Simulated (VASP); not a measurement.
# TiZn3 in VASP: a series of runs, part 2 of 2

VASP 6.6.1. Earlier steps stand in the parts before.

**3. Single point, r2SCAN+D4**

This run uses another cell than the first one, of 14.44 Å³/atom.

Contents of POSCAR:

```
TiZn3
1.0
    3.9322000000      0.0000000000      0.0000000000
    0.0000000000      3.9322000000      0.0000000000
    0.0000000000      0.0000000000      3.7355900000
Ti Zn
1 3
Direct
    0.0000000000      0.0000000000      0.0000000000
    0.0000000000      0.5000000000      0.5000000000
    0.5000000000      0.0000000000      0.5000000000
    0.5000000000      0.5000000000      0.0000000000
```

Contents of INCAR.step1:

```
PREC = Accurate ; ENCUT = 520
ISMEAR = -1 ; SIGMA = 0.15
LREAL = False ; LASPH = True
NELM = 80 ; NBANDS = 32
GGA = PE ; ALGO = Normal
EDIFF = 1E-4 ; LWAVE = True
LCHARG = False
```

Contents of INCAR.step2:

```
PREC = Accurate ; ENCUT = 520
EDIFF = 1E-6 ; ISMEAR = -1
SIGMA = 0.15 ; LREAL = False
LASPH = True ; NELM = 80
ALGO = Normal ; ISIF = 2
LWAVE = False ; LCHARG = True
METAGGA = R2SCAN ; LMIXTAU = True
IVDW = 13 ; VDW_S6 = 1.0
VDW_S8 = 0.6018749 ; VDW_A1 = 0.51559235
VDW_A2 = 5.77342911 ; LELF = True
LVHAR = True ; NBANDS = 32
ISTART = 1
```

Contents of KPOINTS:

```
Automatic mesh
0
Gamma
  9 9 9
```

Potentials or basis: VASP PAW PBE potentials, release 64 (Ti_sv, Zn).

The run is started by

```
$ cat potpaw_PBE.64/Ti_sv/POTCAR potpaw_PBE.64/Zn/POTCAR > POTCAR
$ cp INCAR.step1 INCAR
$ mpirun -np 1 vasp_std > vasp.out
$ cp INCAR.step2 INCAR
$ mpirun -np 1 vasp_std > vasp.out
```

OUTCAR:

```text
PREC = Accurate
   ENCUT = 520
   EDIFF = 1E-6
   ISMEAR = -1
   LREAL = False
   LASPH = True
   NELM = 80
   ISIF = 2
   METAGGA = R2SCAN
   IVDW = 13
   ISTART = 1

 ion  position               nearest neighbor table
   1  0.000  0.000  0.000-   2 2.71   3 2.71   2 2.71   3 2.71   2 2.71   2 2.71   3 2.71   3 2.71
                             4 2.78   4 2.78   4 2.78   4 2.78
   2  0.000  0.500  0.500-   1 2.71   4 2.71   1 2.71   4 2.71   1 2.71   1 2.71   4 2.71   4 2.71
                             3 2.78   3 2.78   3 2.78   3 2.78
   3  0.500  0.000  0.500-   1 2.71   4 2.71   1 2.71   4 2.71   4 2.71   4 2.71   1 2.71   1 2.71
                             2 2.78   2 2.78   2 2.78   2 2.78
   4  0.500  0.500  0.000-   2 2.71   3 2.71   2 2.71   3 2.71   3 2.71   3 2.71   2 2.71   2 2.71
                             1 2.78   1 2.78   1 2.78   1 2.78

  LATTYP: Found a simple tetragonal cell.
 ALAT       =     3.9322000000
 C/A-ratio  =     0.9500000000

  Lattice vectors:

 A1 = (   3.9322000000,   0.0000000000,   0.0000000000)
 A2 = (   0.0000000000,   3.9322000000,   0.0000000000)
 A3 = (   0.0000000000,   0.0000000000,   3.7355900000)

Analysis of symmetry for initial positions (statically):
=====================================================================
 Subroutine PRICEL returns:
[... 180 lines left out ...]
 Fermi energy:         4.6526842642

 k-point     1 :       0.0000    0.0000    0.0000
  band No.  band energies     occupation
      1     -54.4596      2.00000
      2     -29.6997      2.00000
      3     -29.6997      2.00000
      4     -29.6563      2.00000
      5      -5.3404      2.00000
      6      -3.4696      2.00000
[... 829 lines left out ...]
     31      11.3306      0.00000
     32      12.8297      0.00000

 [... further k-points ...]

------------------------ aborting loop because EDIFF is reached ----------------------------------------

  DFT-D4 for vdW energy calculation

  Edisp (eV):   -0.43393

  FORCE on cell =-STRESS in cart. coord.  units (eV):
  Direction    XX          YY          ZZ          XY          YZ          ZX
  --------------------------------------------------------------------------------------
  -------------------------------------------------------------------------------------
  Total       0.07246     0.07246     0.76096     0.00000     0.00000     0.00000
  in kB       2.01003     2.01003    21.10763     0.00000     0.00000     0.00000
  external pressure =        8.38 kB  Pullay stress =        0.00 kB

 VOLUME and BASIS-vectors are now :
 -----------------------------------------------------------------------------
  energy-cutoff  :      520.00
  volume of cell :       57.76
      direct lattice vectors                 reciprocal lattice vectors
     3.932200000  0.000000000  0.000000000     0.254310564  0.000000000  0.000000000
     0.000000000  3.932200000  0.000000000     0.000000000  0.254310564  0.000000000
     0.000000000  0.000000000  3.735590000     0.000000000  0.000000000  0.267695331

 POSITION                                       TOTAL-FORCE (eV/Angst)
 -----------------------------------------------------------------------------------
      0.00000      0.00000      0.00000         0.000000      0.000000      0.000000
      0.00000      1.96610      1.86780         0.000000      0.000000      0.000000
      1.96610      0.00000      1.86780         0.000000      0.000000      0.000000
      1.96610      1.96610      0.00000         0.000000      0.000000      0.000000
 -----------------------------------------------------------------------------------
    total drift:                                0.000000      0.000000     -0.000000

  FREE ENERGIE OF THE ION-ELECTRON SYSTEM (eV)
  ---------------------------------------------------
  free  energy   TOTEN  =       -41.0530863512 eV

  energy  without entropy=      -40.8656852426  energy(sigma->0) =      -40.95938580
```

OUTCAR.step1:

```text
PREC = Accurate
   ENCUT = 520
   ISMEAR = -1
   LREAL = False
   LASPH = True
   NELM = 80
[... 1072 lines left out ...]
      0.00000      1.96610      1.86780         0.000000      0.000000      0.000000
      1.96610      0.00000      1.86780         0.000000      0.000000      0.000000
      1.96610      1.96610      0.00000         0.000000      0.000000      0.000000
 -----------------------------------------------------------------------------------
    total drift:                                0.000000      0.000000     -0.000000

  FREE ENERGIE OF THE ION-ELECTRON SYSTEM (eV)
  ---------------------------------------------------
  free  energy   TOTEN  =       -11.9884436976 eV

  energy  without entropy=      -11.7878086190  energy(sigma->0) =      -11.88812616
```

Wall time 11 min (1 thread of Oxide Virtual Turin-like, shared host); peak memory 0.22 GiB.

What came out:

```
Free energy                : -41.0531 eV
Pressure                   : 0.8 GPa
Band gap on the k mesh     : zero (bands 24 and 25 overlap by 2.06 eV)
Dispersion energy per atom : -0.108 eV
```

Stress tensor (GPa, compression positive):
```
0.20 0.00 0.00
0.00 0.20 0.00
0.00 0.00 2.11
```

Levels at points of the mesh, in eV from the Fermi level:
| k point | band 22 | band 23 | band 24 | band 25 | band 26 | band 27 |
| --- | --- | --- | --- | --- | --- | --- |
| (0.00, 0.00, 0.00) | -0.56 | -0.19 | -0.19 | 0.79 | 1.57 | 1.70 |

Caveat: the PAW data sets were made with another functional, which shifts forces and pressure a little.

**4. Single point, r2SCAN+D4**

This run uses another cell than the first one, of 14.69 Å³/atom.

POSCAR, as its differences from that of step 3:

```diff
@@ -4,3 +4,3 @@
     0.0000000000      3.9322000000      0.0000000000
-    0.0000000000      0.0000000000      3.7355900000
+    0.0000000000      0.0000000000      3.8011266667
 Ti Zn
```

Contents of INCAR.step1:

```
PREC = Accurate
ENCUT = 520
ISMEAR = -1
SIGMA = 0.15
LREAL = F
LASPH = T
NELM = 60
NBANDS = 32
GGA = PE
ALGO = Normal
EDIFF = 1E-4
LWAVE = T
LCHARG = F
```

Contents of INCAR.step2:

```
PREC = Accurate
ENCUT = 520
EDIFF = 1E-7
ISMEAR = -1
SIGMA = 0.15
LREAL = F
LASPH = T
NELM = 60
ALGO = Normal
ISIF = 2
LWAVE = F
LCHARG = F
METAGGA = R2SCAN
LMIXTAU = T
IVDW = 13
VDW_S6 = 1.0
VDW_S8 = 0.6018749
VDW_A1 = 0.51559235
VDW_A2 = 5.77342911
NBANDS = 32
ISTART = 1
```

Contents of KPOINTS:

```
regular mesh
0
Gamma
  9 9 9
```

The run is started by

```
$ cat potpaw_PBE.64/Ti_sv/POTCAR potpaw_PBE.64/Zn/POTCAR > POTCAR
$ cp INCAR.step1 INCAR
$ mpirun -np 1 vasp_std > vasp.out
$ cp INCAR.step2 INCAR
$ mpirun -np 1 vasp_std > vasp.out
```

Wall time 12 min (1 thread of Oxide Virtual Turin-like, shared host); peak memory 0.22 GiB.

Results (log left out):

```
Free energy                : -41.0582 eV
Pressure                   : -1.2 GPa
Band gap on the k mesh     : zero (bands 24 and 25 overlap by 2.10 eV)
Dispersion energy per atom : -0.107 eV
```

Stress tensor (GPa, compression positive):
```
-1.62  0.00  0.00
 0.00 -1.62  0.00
 0.00  0.00 -0.34
```

Levels at points of the mesh, in eV from the Fermi level:
| k point | band 20 | band 21 | band 22 | band 23 | band 24 | band 25 | band 26 | band 27 | band 28 | band 29 |
| --- | --- | --- | --- | --- | --- | --- | --- | --- | --- | --- |
| (0.00, 0.00, 0.00) | -6.59 | -0.89 | -0.62 | -0.07 | -0.07 | 0.56 | 1.57 | 1.65 | 1.65 | 5.74 |

Caveat: the PAW data sets were made with another functional, which shifts forces and pressure a little.

**5. Single point, r2SCAN+D4**

This run uses another cell than the first one, of 14.95 Å³/atom.

POSCAR, as its differences from that of step 4:

```diff
@@ -4,3 +4,3 @@
     0.0000000000      3.9322000000      0.0000000000
-    0.0000000000      0.0000000000      3.8011266667
+    0.0000000000      0.0000000000      3.8666633333
 Ti Zn
```

Contents of INCAR.step1:

```
SYSTEM = TiZn3
PREC     = Accurate       ! precision mode
ENCUT    = 520            ! plane-wave cutoff, eV
ISMEAR   = -1             ! smearing method
SIGMA    = 0.15           ! smearing width, eV
LREAL    = .FALSE.        ! projectors in reciprocal space
LASPH    = .TRUE.         ! aspherical terms in the spheres
NELM     = 80             ! most SCF steps
NBANDS   = 32             ! bands
GGA      = PE             ! functional
ALGO     = Normal         ! electronic algorithm
EDIFF    = 1E-4           ! SCF threshold, eV
LWAVE    = .TRUE.         ! write WAVECAR
LCHARG   = .FALSE.        ! write CHGCAR
```

Contents of INCAR.step2:

```
SYSTEM = TiZn3
PREC     = Accurate       ! precision mode
ENCUT    = 520            ! plane-wave cutoff, eV
EDIFF    = 1E-6           ! SCF threshold, eV
ISMEAR   = -1             ! smearing method
SIGMA    = 0.15           ! smearing width, eV
LREAL    = .FALSE.        ! projectors in reciprocal space
LASPH    = .TRUE.         ! aspherical terms in the spheres
NELM     = 80             ! most SCF steps
ALGO     = Normal         ! electronic algorithm
ISIF     = 2              ! what is computed and relaxed
LWAVE    = .FALSE.        ! write WAVECAR
LCHARG   = .FALSE.        ! write CHGCAR
METAGGA  = R2SCAN         ! meta-GGA
LMIXTAU  = .TRUE.       
IVDW     = 13             ! dispersion correction
VDW_S6   = 1.0          
VDW_S8   = 0.6018749    
VDW_A1   = 0.51559235   
VDW_A2   = 5.77342911   
NBANDS   = 32             ! bands
ISTART   = 1
```

Contents of KPOINTS:

```
regular mesh
0
G
  9 9 9
  0 0 0
```

The run is started by

```
$ cat potpaw_PBE.64/Ti_sv/POTCAR potpaw_PBE.64/Zn/POTCAR > POTCAR
$ cp INCAR.step1 INCAR
$ mpirun -np 1 vasp_std > vasp.out
$ cp INCAR.step2 INCAR
$ mpirun -np 1 vasp_std > vasp.out
```

It took 11 min on 1 thread of Oxide Virtual Turin-like, shared host; peak memory 0.22 GiB.

It converged, with:

```
Free energy                : -41.0486 eV
Pressure                   : -3.0 GPa
Band gap on the k mesh     : zero (bands 24 and 25 overlap by 2.14 eV)
Dispersion energy per atom : -0.105 eV
```

Stress tensor (GPa, compression positive):
```
-3.15  0.00  0.00
 0.00 -3.15  0.00
 0.00  0.00 -2.56
```

Levels at points of the mesh, in eV from the Fermi level:
```tsv
k point	band 20	band 21	band 22	band 23	band 24	band 25	band 26	band 27	band 28	band 29
(0.00, 0.00, 0.00)	-6.59	-0.82	-0.69	0.04	0.04	0.34	1.56	1.60	1.60	5.72
```

Caveat: the PAW data sets were made with another functional, which shifts forces and pressure a little.

**6. Single point, r2SCAN+D4**

This run uses another cell than the first one, of 15.45 Å³/atom.

POSCAR, as its differences from that of step 5:

```diff
@@ -4,3 +4,3 @@
     0.0000000000      3.9322000000      0.0000000000
-    0.0000000000      0.0000000000      3.8666633333
+    0.0000000000      0.0000000000      3.9977366667
 Ti Zn
```

Contents of INCAR.step1:

```
SYSTEM = TiZn3
ALGO = Normal
EDIFF = 1E-4
ENCUT = 520
GGA = PE
ISMEAR = -1
LASPH = .True.
LCHARG = .False.
LREAL = .False.
LWAVE = .True.
NBANDS = 32
NELM = 100
PREC = Accurate
SIGMA = 0.15
```

Contents of INCAR.step2:

```
SYSTEM = TiZn3
ALGO = Normal
EDIFF = 1E-6
ENCUT = 520
ISIF = 2
ISMEAR = -1
ISTART = 1
IVDW = 13
LASPH = .True.
LCHARG = .False.
LMIXTAU = .True.
LREAL = .False.
LWAVE = .False.
METAGGA = R2SCAN
NBANDS = 32
NELM = 100
PREC = Accurate
SIGMA = 0.15
VDW_A1 = 0.51559235
VDW_A2 = 5.77342911
VDW_S6 = 1.0
VDW_S8 = 0.6018749
```

Contents of KPOINTS:

```
k-points
0
Gamma
  9 9 9
  0 0 0
```

Potentials or basis: VASP PAW PBE potentials, release 64 (Ti_sv, Zn).

The run is started by

```
$ cat potpaw_PBE.64/Ti_sv/POTCAR potpaw_PBE.64/Zn/POTCAR > POTCAR
$ cp INCAR.step1 INCAR
$ mpirun -np 1 vasp_std > vasp.out
$ cp INCAR.step2 INCAR
$ mpirun -np 1 vasp_std > vasp.out
```

Run time: 12 min. Hardware: 1 thread of Oxide Virtual Turin-like, shared host; peak memory 0.23 GiB.

It converged, with:

- Free energy: -40.9898 eV
- Pressure: -6.1 GPa
- Band gap on the k mesh: zero (bands 24 and 25 overlap by 2.09 eV)
- Dispersion energy per atom: -0.102 eV

Stress tensor (GPa, compression positive):
```
-5.90  0.00  0.00
 0.00 -5.90  0.00
 0.00  0.00 -6.39
```

Levels at points of the mesh, in eV from the Fermi level:
```csv
k point,band 22,band 23,band 24,band 25,band 26,band 27
"(0.00, 0.00, 0.00)",-0.70,-0.05,0.24,0.24,1.50,1.50
```

Caveat: the cell stands under tension; the PAW data sets were made with another functional, which shifts forces and pressure a little.

**7. Summary**

| cell | gap on the mesh (eV) | pressure (GPa) |
| --- | --- | --- |
| a = 3.932 Å, 4 atoms | none | -4.6 |
| a = 3.932, b = 3.932, c = 3.736 Å, 4 atoms | none | 0.8 |
| a = 3.932, b = 3.932, c = 3.801 Å, 4 atoms | none | -1.2 |
| a = 3.932, b = 3.932, c = 3.867 Å, 4 atoms | none | -3.0 |
| a = 3.932, b = 3.932, c = 3.998 Å, 4 atoms | none | -6.1 |

Alike in all rows: task single point; level r2SCAN+D4; potentials or basis VASP PAW PBE potentials, release 64 (Ti_sv, Zn); no spin polarisation; k mesh 9 × 9 × 9; cutoff (eV) 520; smearing fermi-dirac 0.15 eV.

Caveats: the PAW data sets were made with another functional, which shifts forces and pressure a little; the cell stands under tension (at least some runs).

Absolute energies hang on the potentials; compare differences alone.
